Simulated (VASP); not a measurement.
# GaP (P1) in VASP: a series of runs, part 2 of 2

VASP 6.6.1.

## Step 3: Single point, PBEsol

File INCAR:

```
SYSTEM = GaP
ALGO = Normal
EDIFF = 1E-6
ENCUT = 400
GGA = PS
GGA_COMPAT = .FALSE.
ISIF = 2
ISMEAR = -1
ISYM = -1
LASPH = .TRUE.
LCHARG = .FALSE.
LREAL = Auto
LWAVE = .FALSE.
NBANDS = 86
NELM = 120
PREC = Accurate
SIGMA = 0.0517
```

File KPOINTS:

```
explicit points
4
Reciprocal
  0.25000000   0.25000000   0.25000000 2
  0.25000000   0.25000000   0.75000000 2
  0.25000000   0.75000000   0.25000000 2
  0.25000000   0.75000000   0.75000000 2
```

File POSCAR:

```
GaP
1.0
   -5.4686081064     -5.4686081064      0.0000000000
   -5.4686081064      0.0000000000     -5.4686081064
    0.0000000000     -5.4686081064     -5.4686081064
Ga P
8 8
Direct
    0.5203739132      0.4867311660      0.5215760472
    0.0306386921      0.4852302356      0.4802746785
    0.5190316155     -0.0162881483      0.5187439738
   -0.0013352575     -0.0125086674      0.5398353553
    0.5188380562      0.4934712723      0.0079954532
    0.0053179894      0.4591994802      0.0212430655
    0.5183115054     -0.0258606024      0.0498138639
    0.0622339347     -0.0544915624      0.0006065529
    0.1387914411      0.1014890790      0.1583874696
    0.6584533815      0.1105086501      0.1357368247
    0.1389245646      0.5951230984      0.1164331010
    0.6270673329      0.6159118435      0.1554862743
    0.1544232067      0.1060904326      0.6368838162
    0.6357168830      0.1107944633      0.6398296298
    0.1554650623      0.6093279012      0.6450229074
    0.6453032346      0.6168983833      0.6337876901
```

Potentials or basis: VASP PAW PBE potentials, release 64 (Ga_d, P).

Launch:

```sh
cat potpaw_PBE.64/Ga_d/POTCAR potpaw_PBE.64/P/POTCAR > POTCAR
mpirun -np 1 vasp_std > vasp.out
```

OUTCAR:

```text
SYSTEM = GaP
   EDIFF = 1E-6
   ENCUT = 400
   GGA = PS
   ISIF = 2
   ISMEAR = -1
   ISYM = -1
   LASPH = .TRUE.
   LREAL = Auto
   NELM = 120
   PREC = Accurate

 ion  position               nearest neighbor table
   1  0.520  0.487  0.522-  15 2.30  12 2.31  16 2.32  14 2.38
   2  0.031  0.485  0.480-  11 2.30  13 2.40  16 2.44  15 2.62
   3  0.519  0.984  0.519-  13 2.30  14 2.30  16 2.32  10 2.42
   4  0.999  0.987  0.540-  14 2.30  13 2.36  15 2.40   9 2.41
   5  0.519  0.493  0.008-  16 2.36  12 2.39  11 2.42  10 2.42
   6  0.005  0.459  0.021-   9 2.27  11 2.31  15 2.40  12 2.40
[... 8 lines left out ...]
  15  0.155  0.609  0.645-   1 2.30   4 2.40   6 2.40   2 2.62
  16  0.645  0.617  0.634-   3 2.32   1 2.32   5 2.36   2 2.44

IMPORTANT INFORMATION: All symmetrisations will be switched off!
NOSYMM: (Re-)initialisation of all symmetry stuff for point group C_1.

----------------------------------------------------------------------------------------

                                     Primitive cell

  volume of cell :     327.0848

  direct lattice vectors                    reciprocal lattice vectors
    -5.468608106 -5.468608106  0.000000000    -0.091430944 -0.091430944  0.091430944
    -5.468608106  0.000000000 -5.468608106    -0.091430944  0.091430944 -0.091430944
     0.000000000 -5.468608106 -5.468608106     0.091430944 -0.091430944 -0.091430944

  length of vectors
     7.733779751  7.733779751  7.733779751     0.158363040  0.158363040  0.158363040

  position of ions in fractional coordinates (direct lattice)
     0.520373913  0.486731166  0.521576047
     0.030638692  0.485230236  0.480274679
     0.519031615  0.983711852  0.518743974
     0.998664742  0.987491333  0.539835355
     0.518838056  0.493471272  0.007995453
     0.005317989  0.459199480  0.021243066
[... 8 lines left out ...]
     0.155465062  0.609327901  0.645022907
     0.645303235  0.616898383  0.633787690

  ion indices of the primitive-cell ions
   primitive index   ion index
                 1           1
                 2           2
                 3           3
                 4           4
                 5           5
                 6           6
[... 8 lines left out ...]
                15          15
                16          16

----------------------------------------------------------------------------------------

 KPOINTS: explicit points

Read explicit list of k-points.

 Found      4 k-points:

 Following reciprocal coordinates:
            Coordinates               Weight
  0.250000  0.250000  0.250000      0.250000
  0.250000  0.250000  0.750000      0.250000
  0.250000  0.750000  0.250000      0.250000
  0.250000  0.750000  0.750000      0.250000
   k-points           NKPTS =      4   k-points in BZ     NKDIM =      4   number of bands    NBANDS=     86
   number of dos      NEDOS =    301   number of ions     NIONS =     16
   total plane-waves  NPLWV = 125000
   dimension x,y,z NGX =    50 NGY =   50 NGZ =   50
   dimension x,y,z NGXF=   100 NGYF=  100 NGZF=  100
   ions per type =               8   8
   NGX,Y,Z   is equivalent  to a cutoff of  10.75, 10.75, 10.75 a.u.
   NGXF,Y,Z  is equivalent  to a cutoff of  21.50, 21.50, 21.50 a.u.
 SYSTEM =  GaP
   PREC   = accura    normal or accurate (medium, high low for compatibility)
   ISTART =      0    job   : 0-new  1-cont  2-samecut
   ICHARG =      2    charge: 1-file 2-atom 10-const
   ISPIN  =      1    spin polarized calculation?
   LNONCOLLINEAR =      F non collinear calculations
   LSORBIT =      F    spin-orbit coupling
   LASPH  =      T    aspherical Exc in radial PAW
   ENCUT  =  400.0 eV  29.40 Ry    5.42 a.u.  12.61 12.61 12.61*2*pi/ulx,y,z
   NELM   =    120;   NELMIN=  2; NELMDL= -5     # of ELM steps
   EDIFF  = 0.1E-05   stopping-criterion for ELM
   LREAL  =      T    real-space projection
   EDIFFG = 0.1E-04   stopping-criterion for IOM
   NSW    =      0    number of steps for IOM
   IBRION =     -1    ionic relax: 0-MD 1-quasi-New 2-CG
   NFREE  =      0    steps in history (QN), initial steepest desc. (CG)
   ISIF   =      2    stress and relaxation
   ISYM   =     -1    0-nonsym 1-usesym 2-fastsym
   POTIM  = 0.5000    time-step for ionic-motion
   TEBEG  =    0.0;   TEEND  =   0.0 temperature during run
   PSTRESS=    0.0 pullay stress
   NELECT =     144.0000    total number of electrons
   NUPDOWN=      -1.0000    fix difference up-down
   EMIN   =  10.00;   EMAX   =-10.00  energy-range for DOS
   EFERMI =   0.00;   METHOD = LEGACY
   ISMEAR =    -1;   SIGMA  =   0.05  broadening in eV -4-tet -1-fermi 0-gaus
   EFERMI_NEDOS =   21; number of points for ismear=-14 and -15
   IALGO  =     38    algorithm
   IMIX   =      4    mixing-type and parameters
     AMIX     =   0.40;   BMIX     =  1.00
     AMIX_MAG =   1.60;   BMIX_MAG =  1.00
  volume/ion in A,a.u.               =      20.44       137.95
  Fermi-wavevector in a.u.,A,eV,Ry     =   1.245400  2.353465 21.102924  1.551021
  Thomas-Fermi vector in A             =   2.379624
   LORBIT       =      0    0 simple, 1 ext, 2 COOP (PROOUT), +10 PAW based schemes
   GGA     = PS    functional components
   LHFCALC =     F    Hartree Fock is set to
   AEXX    =    0.0000 exact exchange contribution
   IVDW    =     0    specifies the selected vdW correction
   LEPSILON=     F    determine dielectric tensor
   LRPA    =     F    only Hartree local field effects (RPA)
 non-spin polarized calculation
  energy-cutoff  :      400.00
  volume of cell :      327.08
 maximum number of plane-waves:      5952
 NGX is ok and might be reduce to    50
   NGX = 25   NGY = 25   NGZ = 25

 number of electron     144.0000042 magnetization

 Free energy of the ion-electron system (eV)
  ---------------------------------------------------
  ext. energy  EPLUGINS =         0.00000000
  ---------------------------------------------------
  free energy    TOTEN  =       -78.19599728 eV

  energy without entropy =      -78.19599649  energy(sigma->0) =      -78.19599689

 E-fermi :   5.1038     XC(G=0):  -9.9836

 val. band max:        4.3897900339   @ k =   0.2500   0.2500   0.2500
 cond. band min:       5.8173797622   @ k =   0.2500   0.2500   0.2500
 fundamental gap:      1.4275897283
 Fermi energy:         5.1038455204

 k-point     1 :       0.2500    0.2500    0.2500
  band No.  band energies     occupation
      1     -10.3274      2.00000
      2     -10.2432      2.00000
      3     -10.2273      2.00000
      4     -10.2234      2.00000
      5     -10.2030      2.00000
      6     -10.1903      2.00000
[... 76 lines left out ...]
     83       7.3673      0.00000
     84       8.5104      0.00000

 k-point     2 :       0.2500    0.2500    0.7500
  band No.  band energies     occupation
      1     -10.3240      2.00000
      2     -10.2362      2.00000
      3     -10.2239      2.00000
      4     -10.2185      2.00000
      5     -10.1948      2.00000
      6     -10.1860      2.00000
[... 76 lines left out ...]
     83       8.6981      0.00000
     84       8.8583      0.00000

 k-point     3 :       0.2500    0.7500    0.2500
  band No.  band energies     occupation
      1     -10.3239      2.00000
      2     -10.2340      2.00000
      3     -10.2251      2.00000
      4     -10.2192      2.00000
      5     -10.1965      2.00000
      6     -10.1853      2.00000
[... 76 lines left out ...]
     83       8.7254      0.00000
     84       8.8792      0.00000

 k-point     4 :       0.2500    0.7500    0.7500
  band No.  band energies     occupation
      1     -10.3249      2.00000
      2     -10.2376      2.00000
      3     -10.2246      2.00000
      4     -10.2185      2.00000
      5     -10.1953      2.00000
      6     -10.1842      2.00000
[... 76 lines left out ...]
     83       8.6898      0.00000
     84       8.8389      0.00000
 [bands above 84 left out]

------------------------ aborting loop because EDIFF is reached ----------------------------------------

  FORCE on cell =-STRESS in cart. coord.  units (eV):
  Direction    XX          YY          ZZ          XY          YZ          ZX
  --------------------------------------------------------------------------------------
  -------------------------------------------------------------------------------------
  Total       -1.2285261     -2.0646670     -2.7564892     -2.4535414     -2.5497425      0.1008541
  in kB       -6.0177559    -10.1134700    -13.5022602    -12.0183148    -12.4895417      0.4940190
  external PRESSURE =      -9.8778287 kB  Pullay stress =       0.0000000 kB

 VOLUME and BASIS-vectors are now :
 -----------------------------------------------------------------------------
  energy-cutoff  :      400.00
  volume of cell :      327.08
      direct lattice vectors                 reciprocal lattice vectors
    -5.468608106 -5.468608106  0.000000000    -0.091430944 -0.091430944  0.091430944
    -5.468608106  0.000000000 -5.468608106    -0.091430944  0.091430944 -0.091430944
     0.000000000 -5.468608106 -5.468608106     0.091430944 -0.091430944 -0.091430944

 POSITION                                       TOTAL-FORCE (eV/Angst)
 -----------------------------------------------------------------------------------
     -5.50746     -5.69802     -5.51404         0.421600     -0.256130      0.114913
     -2.82108     -2.79399     -5.27997         0.055737     -1.054302     -1.417444
     -8.21792     -5.67519     -8.21634        -0.642142      0.449261      0.675956
    -10.86151     -8.41345     -8.35235        -0.227029     -0.232227      0.867333
     -5.53592     -2.88105     -2.74233         0.436086     -0.305249      0.301011
     -2.54026     -0.14525     -2.62735        -0.434880      0.947988      0.052176
[... 8 lines left out ...]
     -4.18235     -4.37756     -6.85955         1.186421      1.224261      0.184734
     -6.90249     -6.99485     -6.83951        -0.243938     -0.714542      0.406441
 -----------------------------------------------------------------------------------
    total drift:                               -0.002345      0.000376      0.002098

  FREE ENERGIE OF THE ION-ELECTRON SYSTEM (eV)
  ---------------------------------------------------
  free  energy   TOTEN  =       -78.1959972845 eV

  energy  without entropy=      -78.1959964916  energy(sigma->0) =      -78.19599689
```

Wall time 2.4 min (1 thread of Intel Xeon Platinum 8488C (Sapphire Rapids), shared host); peak memory 0.35 GiB.

What came out:

```yaml
Free_energy: -78.1960 eV
Pressure: -1.0 GPa
Largest_force: 2.404 eV/Å
Band_gap_on_the_k_mesh: 1.43 eV
```

Forces in eV/Å, atoms in the order of the input:
```
Ga   0.422 -0.256  0.115
Ga   0.056 -1.054 -1.417
Ga  -0.642  0.449  0.676
Ga  -0.227 -0.232  0.867
Ga   0.436 -0.305  0.301
Ga  -0.435  0.948  0.052
Ga  -0.806  1.412 -0.044
Ga  -0.348  0.804 -2.239
P    0.722 -0.347  1.006
P   -0.364 -0.514 -0.027
P   -0.247 -1.184  0.285
P    0.158 -0.123  1.199
P   -0.047  0.679 -0.221
P    0.380 -0.786 -1.144
P    1.186  1.224  0.185
P   -0.244 -0.715  0.406
```

Levels at points of the mesh, in eV from the valence-band top:
```
           k point  band 68  band 69  band 70  band 71  band 72  band 73  band 74  band 75  band 76  band 77
(0.25, 0.25, 0.25)    -1.23    -0.93    -0.79    -0.19     0.00     1.43     1.64     1.84     1.93     2.36
```

Caveat: the atoms stand as in a frame of molecular dynamics; the PAW data sets were made with another functional, which shifts forces and pressure a little; a shifted mesh leaves out Γ, where band edges can lie.

## Step 4: Single point, PBEsol

INCAR is that of step 3.

KPOINTS is that of step 3.

File POSCAR:

```
GaP
1.0
   -5.4686081064     -5.4686081064      0.0000000000
   -5.4686081064      0.0000000000     -5.4686081064
    0.0000000000     -5.4686081064     -5.4686081064
Ga P
8 8
Direct
    0.5221688855      0.4234258435      0.5708860352
    0.0194837512      0.4713970996      0.5133977322
    0.5046372763     -0.0187030224      0.5217752753
    0.0820379686     -0.0475911777      0.5007951652
    0.4922365888      0.4965833988      0.0058643807
    0.0185129375      0.4332486355     -0.0007747858
    0.5563303204     -0.0631433983      0.0074590278
    0.0316817363     -0.0677783072      0.0196677103
    0.1587596849      0.0526535262      0.1449035083
    0.6540641477      0.0938320117      0.1312857835
    0.1271160753      0.5657243927      0.1282529277
    0.6540632334      0.5494071693      0.1592826699
    0.1422691085      0.1090111027      0.6466217603
    0.6848277344      0.0610161660      0.6531428895
    0.1626504373      0.5874709684      0.6171198291
    0.6496758281      0.6031330890      0.6364585709
```

Launch:

```sh
cat potpaw_PBE.64/Ga_d/POTCAR potpaw_PBE.64/P/POTCAR > POTCAR
mpirun -np 1 vasp_std > vasp.out
```

It took 2.3 min on 1 thread of Intel Xeon Platinum 8488C (Sapphire Rapids), shared host; peak memory 0.35 GiB.

Results (log left out):

```
Free energy            : -77.9325 eV
Pressure               : -1.6 GPa
Largest force          : 1.742 eV/Å
Band gap on the k mesh : 1.51 eV
```

Forces on the atoms (eV/Å):
```
Ga  -1.207  0.468  0.754
Ga  -0.317  0.962  0.354
Ga  -1.382 -0.573  0.892
Ga   0.836  0.720 -0.745
Ga   0.297 -1.275  0.763
Ga   0.142 -0.032  0.274
Ga   1.130 -0.857 -0.953
Ga   0.264  0.502 -0.765
P   -1.358  0.210  0.640
P    0.421  0.194 -0.475
P   -0.367 -0.736 -0.576
P    0.006  0.455 -0.853
P    0.650 -0.547  0.452
P   -0.131  0.936  0.973
P    0.496 -0.940 -0.521
P    0.521  0.512 -0.213
```

Stress tensor (GPa, compression positive):
```
-1.77 -0.78 -0.77
-0.78 -1.61 -0.79
-0.77 -0.79 -1.55
```

Levels at points of the mesh, in eV from the valence-band top:
```tsv
k point	band 69	band 70	band 71	band 72	band 73	band 74	band 75	band 76
(0.25, 0.25, 0.25)	-0.84	-0.70	-0.07	0.00	1.51	1.58	1.78	1.89
```

Caveat: the atoms stand as in a frame of molecular dynamics; the PAW data sets were made with another functional, which shifts forces and pressure a little; a shifted mesh leaves out Γ, where band edges can lie. A k mesh can miss the band edges.

## Step 5: Summary

| cell | gap on the mesh (eV) | pressure (GPa) | largest force (eV/Å) |
| --- | --- | --- | --- |
| as given, atomic positions A | 1.62 | -1.4 | 1.74 |
| as given, atomic positions B | 1.43 | -1.0 | 2.40 |
| as given, atomic positions C | 1.51 | -1.6 | 1.74 |

Alike in all rows: task single point; level PBEsol; potentials or basis VASP PAW PBE potentials, release 64 (Ga_d, P); no spin polarisation; k mesh 2 × 2 × 2, shifted; cutoff (eV) 400; smearing fermi-dirac 0.0517 eV.

Caveats: the atoms stand as in a frame of molecular dynamics; the PAW data sets were made with another functional, which shifts forces and pressure a little; a shifted mesh leaves out Γ, where band edges can lie.

Absolute energies hang on the potentials; compare differences alone.
